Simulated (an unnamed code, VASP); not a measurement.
Given: the input of a run of the unnamed code on MnHg.

input.yaml

```yaml
crystal:
  lattice:
    - [3.3312681198, 0.0, 0.0]
    - [0.0, 3.3312681198, 0.0]
    - [0.0, 0.0, 3.3565971049]
  atoms:
    - { symbol: Hg, position: [0.0, 0.0, 0.0] }
    - { symbol: Mn, position: [0.5, 0.5, 0.5], spin: 4.0 }
hamiltonian:
  xc: pbe
  pseudopotentials: { kind: paw }
magnetization:
  spin_polarized: true
kpoints:
  mp_grid: { grid: [8, 8, 8] }
scf:
  occupations: { method: fermi_dirac, width: 0.05 }
output:
  forces: true
  stress: true
  eigenvalues: true
```

Potentials or basis: unnamed-code PAW.

Command:

```bash
$ dft run input.yaml --threads 2 --pin off --max-ram 5120MiB --backend cpu --events-out ev --progress --plain --runs-dir out
```

Q: Translate it to VASP 6.6.1. Potentials there: VASP PAW PBE potentials, release 64 (Hg, Mn_pv).

A: As run (the cutoff follows the program's own potentials):

Contents of INCAR:

```
SYSTEM = MnHg
PREC = Accurate ; ENCUT = 520
EDIFF = 1E-7 ; ISMEAR = -1
SIGMA = 0.05 ; LREAL = .False.
LASPH = .True. ; NELM = 150
ALGO = Normal ; ISIF = 2
LWAVE = .False. ; LCHARG = .False.
ISPIN = 2 ; MAGMOM = 0 4
LORBIT = 11 ; LMAXMIX = 4
GGA = PE ; NBANDS = 24
```

File KPOINTS:

```
Automatic mesh
0
Gamma
  8 8 8
  0 0 0
```

POSCAR

```
MnHg
1.0
    3.3312681198      0.0000000000      0.0000000000
    0.0000000000      3.3312681198      0.0000000000
    0.0000000000      0.0000000000      3.3565971049
Hg Mn
1 1
Direct
    0.0000000000      0.0000000000      0.0000000000
    0.5000000000      0.5000000000      0.5000000000
```

Potentials or basis: VASP PAW PBE potentials, release 64 (Hg, Mn_pv).

The run is started by

```sh
$ cat potpaw_PBE.64/Hg/POTCAR potpaw_PBE.64/Mn_pv/POTCAR > POTCAR
$ mpirun -np 1 vasp_std > vasp.out
```

Both were run:

|  | VASP | unnamed code | unnamed code less VASP |
| --- | --- | --- | --- |
| gap on the k mesh at the Fermi level (eV) | none | none | - |
| pressure (GPa) | -0.8 | -1.2 | -0.41 |
| largest component of the traceless stress (GPa) | 0.11 | 0.11 | -0.005 |
| net moment per atom (μB) | 1.97 | 1.97 | -0.002 |
| size of the moment on the site where the two differ most (μB) | 3.86 | 3.92 | +0.061 |

Site moments also hang on the region over which each program counts them. A gap of «none» marks a metal or a gap that the smearing closes. The functional is the same, so the differences come from potentials, cutoffs and numerics. The two sets of potentials don't hold the same shells in valence.

Spin-orbit coupling is left out, which matters for the levels of Hg.

How long it took:

|  | unnamed code | VASP |
| --- | --- | --- |
| wall time | 4.5 s | not given |
| run on | 2 threads | 1 core |
| processor | Arm Neoverse V1 | Intel Xeon Platinum 8488C (Sapphire Rapids) |
| launch command | `dft run input.yaml --threads 2 --pin off --max-ram 5120MiB --backend cpu --events-out ev --progress --plain --runs-dir out` | `mpirun -np 1 vasp_std > vasp.out` |

Each run was timed once on a shared host, so it is rough. A time includes anything else that the run computed. The unnamed code was a development build.
